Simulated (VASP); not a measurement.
CrClO, a slab with vacuum:

```xyz
6
Lattice="3.1901 0.0000 0.0000 0.0000 3.8666 0.0000 0.0000 0.0000 23.0670" Properties=species:S:1:pos:R:3 pbc="T T T"
Cr    1.5950    1.9333   10.6732
Cr    0.0000    0.0000   12.3938
Cl    0.0000    1.9333    8.9711
Cl    1.5950    0.0000   14.0958
O     1.5950    0.0000   11.1235
O     0.0000    1.9333   11.9435
```

Base run:

* Program: VASP 6.6.1
* Functional: PBE
* Potentials or basis: VASP PAW PBE potentials, release 64 (Cr_pv, Cl, O)
* Cutoff: 520 eV
* k mesh: 14 × 12 × 1
* Occupations: gaussian, width 0.05 eV
* Spin: collinear spin, ferromagnetic start
* Starting moments: [3.0, 3.0, 0.0, 0.0, 0.0, 0.0] μB

Its results: band gap on the k mesh 0.71 eV, indirect (least direct gap 0.85 eV); net moment 6.00 μB per cell; site moments Cr +2.85; Cl +0.00; O -0.01 μB.

Q: The run is repeated on the same cell with these changes: functional from PBE to HSE06; k mesh from 14 × 12 × 1 to 6 × 6 × 1. What comes out?

A: Band gap on the k mesh 3.35 eV, indirect (least direct gap 3.52 eV); net moment 6.00 μB per cell; site moments Cr +2.92; Cl -0.02; O -0.02 μB.

Several settings changed at once, so the effect can't be laid on one alone.

Caveats: only a ferromagnetic start was run, and an antiferromagnetic order may lie lower in energy.

A k mesh can miss the band edges.

Wall times with 6 atoms in the input: PBE single point, 5.7 min; HSE06 single point, 84 min. They ran on 4 MPI ranks of Intel Xeon 6975P-C (Granite Rapids). Launch command: `mpirun -np 4 vasp_std > vasp.out`. The times give a sense of scale, and aren't a controlled comparison. The hosts were shared, so the times are rough.
